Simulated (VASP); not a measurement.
# Sc3Hg (Pm-3m) in VASP: a series of runs

Sc3Hg is run at these levels: PBEsol; tasks: single point.

Everything below comes from runs of VASP 6.6.1. Logs are shortened: lines on timing, memory, paths and dates and some standing lists are left out, and cuts for length are marked.

## Step 1: The cell of the first run

The structure is cubic, space group Pm-3m (No. 221). The conventional cell has a = 4.465 Å, b = 4.465 Å, c = 4.465 Å, α = 90.00°, β = 90.00°, γ = 90.00°. Within 4.2 Å of Sc (site symmetry 4/mmm) lie 8 Sc at 3.16 Å and 4 Hg at 3.16 Å. Within 4.2 Å of Hg (site symmetry m-3m) lie 12 Sc at 3.16 Å.

## Step 2: Single point, PBEsol

INCAR reads:

```
PREC     = Accurate       # precision mode
ENCUT    = 500            # plane-wave cutoff, eV
EDIFF    = 1E-6           # SCF threshold, eV
ISMEAR   = 0              # smearing method
SIGMA    = 0.1            # smearing width, eV
LREAL    = F              # projectors in reciprocal space
LASPH    = T              # aspherical terms in the spheres
NELM     = 120            # most SCF steps
ALGO     = Normal         # electronic algorithm
ISIF     = 2              # what is computed and relaxed
LWAVE    = F              # write WAVECAR
LCHARG   = F              # write CHGCAR
GGA      = PS             # functional
NBANDS   = 30             # bands
GGA_COMPAT= F
```

KPOINTS reads:

```
Automatic mesh
0
Gamma
  2 2 2
```

POSCAR reads:

```
Sc3Hg
1.0
    4.4646507400      0.0000000000      0.0000000000
    0.0000000000      4.4646507400      0.0000000000
    0.0000000000      0.0000000000      4.4646507400
Sc Hg
3 1
Direct
    0.0000000000      0.5000000000      0.5000000000
    0.5000000000      0.0000000000      0.5000000000
    0.5000000000      0.5000000000      0.0000000000
    0.0000000000      0.0000000000      0.0000000000
```

Potentials or basis: VASP PAW PBE potentials, release 64 (Sc_sv, Hg).

The run is started by

```
cat potpaw_PBE.64/Sc_sv/POTCAR potpaw_PBE.64/Hg/POTCAR > POTCAR
mpirun -np 1 vasp_std > vasp.out
```

OUTCAR:

```text
PREC = Accurate
   ENCUT = 500
   EDIFF = 1E-6
   ISMEAR = 0
   LREAL = F
   LASPH = T
   NELM = 120
   ISIF = 2
   GGA = PS

 ion  position               nearest neighbor table
   1  0.000  0.500  0.500-   2 3.16   3 3.16   4 3.16   3 3.16   4 3.16   2 3.16   4 3.16   4 3.16
                             2 3.16   3 3.16   3 3.16   2 3.16
   2  0.500  0.000  0.500-   1 3.16   3 3.16   4 3.16   3 3.16   4 3.16   1 3.16   3 3.16   3 3.16
                             1 3.16   4 3.16   4 3.16   1 3.16
   3  0.500  0.500  0.000-   1 3.16   2 3.16   4 3.16   1 3.16   2 3.16   2 3.16   4 3.16   2 3.16
                             1 3.16   4 3.16   1 3.16   4 3.16
   4  0.000  0.000  0.000-   1 3.16   2 3.16   3 3.16   1 3.16   2 3.16   1 3.16   3 3.16   1 3.16
                             2 3.16   3 3.16   2 3.16   3 3.16

  LATTYP: Found a simple cubic cell.
 ALAT       =     4.4646507400

  Lattice vectors:

 A1 = (   4.4646507400,   0.0000000000,   0.0000000000)
 A2 = (   0.0000000000,   4.4646507400,   0.0000000000)
 A3 = (   0.0000000000,   0.0000000000,   4.4646507400)

Analysis of symmetry for initial positions (statically):
=====================================================================
 Subroutine PRICEL returns:
 Original cell was already a primitive cell.

 Routine SETGRP: Setting up the symmetry group for a
 simple cubic supercell.

 Subroutine GETGRP returns: Found 48 space group operations
 (whereof 48 operations were pure point group operations)
 out of a pool of 48 trial point group operations.

The static configuration has the point symmetry O_h .

Analysis of symmetry for dynamics (positions and initial velocities):
=====================================================================
 Subroutine PRICEL returns:
 Original cell was already a primitive cell.

 Routine SETGRP: Setting up the symmetry group for a
 simple cubic supercell.

 Subroutine GETGRP returns: Found 48 space group operations
 (whereof 48 operations were pure point group operations)
 out of a pool of 48 trial point group operations.

The dynamic configuration has the point symmetry O_h .

 Subroutine INISYM returns: Found 48 space group operations
 (whereof 48 operations are pure point group operations),
 and found     1 'primitive' translations

----------------------------------------------------------------------------------------

                                     Primitive cell

  volume of cell :      88.9944

  direct lattice vectors                    reciprocal lattice vectors
     4.464650740  0.000000000  0.000000000     0.223981686  0.000000000  0.000000000
     0.000000000  4.464650740  0.000000000     0.000000000  0.223981686  0.000000000
     0.000000000  0.000000000  4.464650740     0.000000000  0.000000000  0.223981686

  length of vectors
     4.464650740  4.464650740  4.464650740     0.223981686  0.223981686  0.223981686

  position of ions in fractional coordinates (direct lattice)
     0.000000000  0.500000000  0.500000000
     0.500000000  0.000000000  0.500000000
     0.500000000  0.500000000  0.000000000
     0.000000000  0.000000000  0.000000000

  ion indices of the primitive-cell ions
   primitive index   ion index
                 1           1
                 2           2
                 3           3
                 4           4

----------------------------------------------------------------------------------------

 KPOINTS: Automatic mesh

Automatic generation of k-mesh.
 Grid dimensions read from file:
 generate k-points for:    2    2    2

 Generating k-lattice:

  Cartesian coordinates                     Fractional coordinates (reciprocal lattice)
     0.111990843  0.000000000  0.000000000     0.500000000  0.000000000  0.000000000
     0.000000000  0.111990843  0.000000000     0.000000000  0.500000000  0.000000000
     0.000000000  0.000000000  0.111990843     0.000000000  0.000000000  0.500000000

  Length of vectors
     0.111990843  0.111990843  0.111990843

  Shift w.r.t. Gamma in fractional coordinates (k-lattice)
     0.000000000  0.000000000  0.000000000

 Subroutine IBZKPT returns following result:
 ===========================================

 Found      4 irreducible k-points:

 Following reciprocal coordinates:
            Coordinates               Weight
  0.000000  0.000000  0.000000      1.000000
  0.500000  0.000000  0.000000      3.000000
  0.500000  0.500000  0.000000      3.000000
  0.500000  0.500000  0.500000      1.000000
   k-points           NKPTS =      4   k-points in BZ     NKDIM =      4   number of bands    NBANDS=     30
   number of dos      NEDOS =    301   number of ions     NIONS =      4
   total plane-waves  NPLWV =  46656
   dimension x,y,z NGX =    36 NGY =   36 NGZ =   36
   dimension x,y,z NGXF=    72 NGYF=   72 NGZF=   72
   ions per type =               3   1
   NGX,Y,Z   is equivalent  to a cutoff of  13.40, 13.40, 13.40 a.u.
   NGXF,Y,Z  is equivalent  to a cutoff of  26.81, 26.81, 26.81 a.u.
 SYSTEM =  unknown system
   PREC   = accura    normal or accurate (medium, high low for compatibility)
   ISTART =      0    job   : 0-new  1-cont  2-samecut
   ICHARG =      2    charge: 1-file 2-atom 10-const
   ISPIN  =      1    spin polarized calculation?
   LNONCOLLINEAR =      F non collinear calculations
   LSORBIT =      F    spin-orbit coupling
   LASPH  =      T    aspherical Exc in radial PAW
   ENCUT  =  500.0 eV  36.75 Ry    6.06 a.u.   8.14  8.14  8.14*2*pi/ulx,y,z
   NELM   =    120;   NELMIN=  2; NELMDL= -5     # of ELM steps
   EDIFF  = 0.1E-05   stopping-criterion for ELM
   LREAL  =      F    real-space projection
   EDIFFG = 0.1E-04   stopping-criterion for IOM
   NSW    =      0    number of steps for IOM
   IBRION =     -1    ionic relax: 0-MD 1-quasi-New 2-CG
   NFREE  =      0    steps in history (QN), initial steepest desc. (CG)
   ISIF   =      2    stress and relaxation
   ISYM   =      2    0-nonsym 1-usesym 2-fastsym
   POTIM  = 0.5000    time-step for ionic-motion
   TEBEG  =    0.0;   TEEND  =   0.0 temperature during run
   PSTRESS=    0.0 pullay stress
   NELECT =      45.0000    total number of electrons
   NUPDOWN=      -1.0000    fix difference up-down
   EMIN   =  10.00;   EMAX   =-10.00  energy-range for DOS
   EFERMI =   0.00;   METHOD = LEGACY
   ISMEAR =     0;   SIGMA  =   0.10  broadening in eV -4-tet -1-fermi 0-gaus
   EFERMI_NEDOS =   21; number of points for ismear=-14 and -15
   IALGO  =     38    algorithm
   IMIX   =      4    mixing-type and parameters
     AMIX     =   0.40;   BMIX     =  1.00
     AMIX_MAG =   1.60;   BMIX_MAG =  1.00
  volume/ion in A,a.u.               =      22.25       150.14
  Fermi-wavevector in a.u.,A,eV,Ry     =   1.304242  2.464660 23.144152  1.701047
  Thomas-Fermi vector in A             =   2.435191
   LORBIT       =      0    0 simple, 1 ext, 2 COOP (PROOUT), +10 PAW based schemes
   GGA     = PS    functional components
   LHFCALC =     F    Hartree Fock is set to
   AEXX    =    0.0000 exact exchange contribution
   IVDW    =     0    specifies the selected vdW correction
   LEPSILON=     F    determine dielectric tensor
   LRPA    =     F    only Hartree local field effects (RPA)
 non-spin polarized calculation
 Gauss-broadening in eV      SIGMA  =   0.10
  energy-cutoff  :      500.00
  volume of cell :       88.99
 maximum number of plane-waves:      2301
 NGX is ok and might be reduce to    36
   NGX = 17   NGY = 17   NGZ = 17

 number of electron      44.9999994 magnetization

 Free energy of the ion-electron system (eV)
  ---------------------------------------------------
  ext. energy  EPLUGINS =         0.00000000
  ---------------------------------------------------
  free energy    TOTEN  =       -21.52651124 eV

  energy without entropy =      -21.47465234  energy(sigma->0) =      -21.50058179

 E-fermi :   4.1181     XC(G=0): -10.6486

 val. band max:        4.0923681625   @ k =   0.0000   0.0000   0.0000
 cond. band min:       4.1457602391   @ k =   0.5000   0.0000   0.0000
 fundamental gap:      0.0533920766
 Fermi energy:         4.1180509855

 k-point     1 :       0.0000    0.0000    0.0000
  band No.  band energies     occupation
      1     -45.1917      2.00000
      2     -45.0997      2.00000
      3     -45.0997      2.00000
      4     -24.0805      2.00000
      5     -24.0805      2.00000
      6     -24.0805      2.00000
      7     -23.8255      2.00000
      8     -23.8255      2.00000
      9     -23.8255      2.00000
     10     -23.7126      2.00000
     11     -23.7126      2.00000
     12     -23.7126      2.00000
     13      -3.1405      2.00000
     14      -3.1405      2.00000
     15      -3.0835      2.00000
     16      -2.9885      2.00000
     17      -2.9885      2.00000
     18      -2.9885      2.00000
     19       1.5169      2.00000
     20       4.0489      1.67197
     21       4.0489      1.67197
     22       4.0489      1.67197
     23       4.0924      1.28355
     24       4.0924      1.28355
     25       5.3868      0.00000
     26       5.3868      0.00000
     27       5.3868      0.00000
     28       6.7907      0.00000
     29       6.7907      0.00000
     30       6.7908      0.00000

 k-point     2 :       0.5000    0.0000    0.0000
  band No.  band energies     occupation
      1     -45.1609      2.00000
      2     -45.1303      2.00000
      3     -45.0994      2.00000
      4     -24.0133      2.00000
      5     -24.0133      2.00000
      6     -23.9122      2.00000
      7     -23.9043      2.00000
      8     -23.8596      2.00000
      9     -23.8596      2.00000
     10     -23.8337      2.00000
     11     -23.7488      2.00000
     12     -23.7488      2.00000
     13      -3.0441      2.00000
     14      -2.9783      2.00000
     15      -2.9599      2.00000
     16      -2.9246      2.00000
     17      -2.9246      2.00000
     18      -1.5598      2.00000
     19       0.2422      2.00000
     20       2.8716      2.00000
     21       3.6747      2.00000
     22       3.6747      2.00000
     23       4.1458      0.69516
     24       5.1171      0.00000
     25       5.1725      0.00000
     26       5.1725      0.00000
     27       5.6486      0.00000
     28       6.0246      0.00000
     29       6.4306      0.00000
     30       6.5462      0.00000

 k-point     3 :       0.5000    0.5000    0.0000
  band No.  band energies     occupation
      1     -45.1300      2.00000
      2     -45.1299      2.00000
      3     -45.1299      2.00000
      4     -24.0741      2.00000
      5     -24.0307      2.00000
      6     -23.9042      2.00000
      7     -23.8669      2.00000
      8     -23.8669      2.00000
      9     -23.8600      2.00000
     10     -23.8600      2.00000
     11     -23.7457      2.00000
     12     -23.7028      2.00000
     13      -3.0797      2.00000
     14      -2.9545      2.00000
     15      -2.9220      2.00000
     16      -2.9220      2.00000
     17      -2.7381      2.00000
     18      -0.8828      2.00000
     19       1.6250      2.00000
     20       1.6250      2.00000
     21       2.7658      2.00000
     22       3.6396      2.00000
     23       4.2311      0.10996
     24       4.5554      0.00000
     25       4.5554      0.00000
     26       5.4746      0.00000
     27       5.4746      0.00000
     28       6.2376      0.00000
     29       6.2380      0.00000
     30       6.3269      0.00000

 k-point     4 :       0.5000    0.5000    0.5000
  band No.  band energies     occupation
      1     -45.1297      2.00000
      2     -45.1297      2.00000
      3     -45.1297      2.00000
      4     -24.2324      2.00000
      5     -24.0270      2.00000
      6     -24.0270      2.00000
      7     -24.0270      2.00000
      8     -23.7452      2.00000
      9     -23.7452      2.00000
     10     -23.7021      2.00000
     11     -23.7021      2.00000
     12     -23.7021      2.00000
     13      -3.1078      2.00000
     14      -3.1078      2.00000
     15      -3.1078      2.00000
     16      -2.7740      2.00000
     17      -2.7740      2.00000
     18      -0.9391      2.00000
     19       3.1511      2.00000
     20       3.1511      2.00000
     21       3.1511      2.00000
     22       3.5289      2.00000
     23       3.5289      2.00000
     24       3.5289      2.00000
     25       4.3408      0.00163
     26       5.4496      0.00000
     27       5.4496      0.00000
     28       5.4496      0.00000
     29       6.5901      0.00000
     30       6.5901      0.00000

------------------------ aborting loop because EDIFF is reached ----------------------------------------

  FORCE on cell =-STRESS in cart. coord.  units (eV):
  Direction    XX          YY          ZZ          XY          YZ          ZX
  --------------------------------------------------------------------------------------
  -------------------------------------------------------------------------------------
  Total       -1.7802659     -1.7802659     -1.7802659     -0.0000000     -0.0000000      0.0000000
  in kB      -32.0503652    -32.0503652    -32.0503652     -0.0000000     -0.0000000      0.0000000
  external PRESSURE =     -32.0503652 kB  Pullay stress =       0.0000000 kB

 VOLUME and BASIS-vectors are now :
 -----------------------------------------------------------------------------
  energy-cutoff  :      500.00
  volume of cell :       88.99
      direct lattice vectors                 reciprocal lattice vectors
     4.464650740  0.000000000  0.000000000     0.223981686  0.000000000  0.000000000
     0.000000000  4.464650740  0.000000000     0.000000000  0.223981686  0.000000000
     0.000000000  0.000000000  4.464650740     0.000000000  0.000000000  0.223981686

 POSITION                                       TOTAL-FORCE (eV/Angst)
 -----------------------------------------------------------------------------------
      0.00000      2.23233      2.23233         0.000000      0.000000      0.000000
      2.23233      0.00000      2.23233         0.000000      0.000000      0.000000
      2.23233      2.23233      0.00000         0.000000      0.000000      0.000000
      0.00000      0.00000      0.00000         0.000000      0.000000      0.000000
 -----------------------------------------------------------------------------------
    total drift:                                0.000000      0.000000      0.000000

  FREE ENERGIE OF THE ION-ELECTRON SYSTEM (eV)
  ---------------------------------------------------
  free  energy   TOTEN  =       -21.5265112448 eV

  energy  without entropy=      -21.4746523430  energy(sigma->0) =      -21.50058179
```

Run time: 7 s. Hardware: 1 thread of Intel Xeon 6975P-C (Granite Rapids), shared host; peak memory 0.2 GiB.

Results:

```
Free energy            : -21.5265 eV
Pressure               : -3.2 GPa
Band gap on the k mesh : zero (an odd number of electrons rules out a gap without spin polarisation)
```

Levels at points of the mesh, in eV from the Fermi level:
| k point | band 21 | band 22 | band 23 | band 24 | band 25 | band 26 |
| --- | --- | --- | --- | --- | --- | --- |
| (0.00, 0.00, 0.00) | -0.07 | -0.07 | -0.03 | -0.03 | 1.27 | 1.27 |
| (0.50, 0.00, 0.00) | -0.44 | -0.44 | 0.03 | 1.00 | 1.05 | 1.05 |
| (0.50, 0.50, 0.00) | -1.35 | -0.48 | 0.11 | 0.44 | 0.44 | 1.36 |
| (0.50, 0.50, 0.50) | -0.97 | -0.59 | -0.59 | -0.59 | 0.22 | 1.33 |

Caveat: the k points lie up to 0.70 Å⁻¹ apart, too coarse for converged energies and pressures of a metal; the PAW data sets were made with another functional, which shifts forces and pressure a little; spin-orbit coupling is left out, which moves the levels of the heavy elements.

## Step 3: Single point, PBEsol

INCAR reads:

```
SYSTEM = Sc3Hg
PREC = Accurate ; ENCUT = 500
EDIFF = 1E-6 ; ISMEAR = 0
SIGMA = 0.1 ; LREAL = .FALSE.
LASPH = .TRUE. ; NELM = 120
ALGO = Normal ; ISIF = 2
LWAVE = .FALSE. ; LCHARG = .FALSE.
GGA = PS ; NBANDS = 30
GGA_COMPAT = .FALSE.
```

KPOINTS reads:

```
regular mesh
0
G
  3 3 3
  0 0 0
```

POSCAR is that of step 2.

Potentials or basis: VASP PAW PBE potentials, release 64 (Sc_sv, Hg).

The run is started by

```
cat potpaw_PBE.64/Sc_sv/POTCAR potpaw_PBE.64/Hg/POTCAR > POTCAR
mpirun -np 1 vasp_std > vasp.out
```

Wall time 8.3 s (1 thread of Intel Xeon 6975P-C (Granite Rapids), shared host); peak memory 0.2 GiB.

It converged, with:

* Free energy: -21.4584 eV
* Pressure: -2.8 GPa
* Band gap on the k mesh: zero (an odd number of electrons rules out a gap without spin polarisation)

Levels at points of the mesh, in eV from the Fermi level:
```tsv
k point	band 19	band 20	band 21	band 22	band 23	band 24	band 25	band 26
(0.00, 0.00, 0.00)	-2.53	-0.12	-0.12	-0.11	-0.11	-0.11	1.22	1.22
```

Caveat: the k points lie up to 0.47 Å⁻¹ apart, too coarse for converged energies and pressures of a metal; the PAW data sets were made with another functional, which shifts forces and pressure a little; spin-orbit coupling is left out, which moves the levels of the heavy elements.
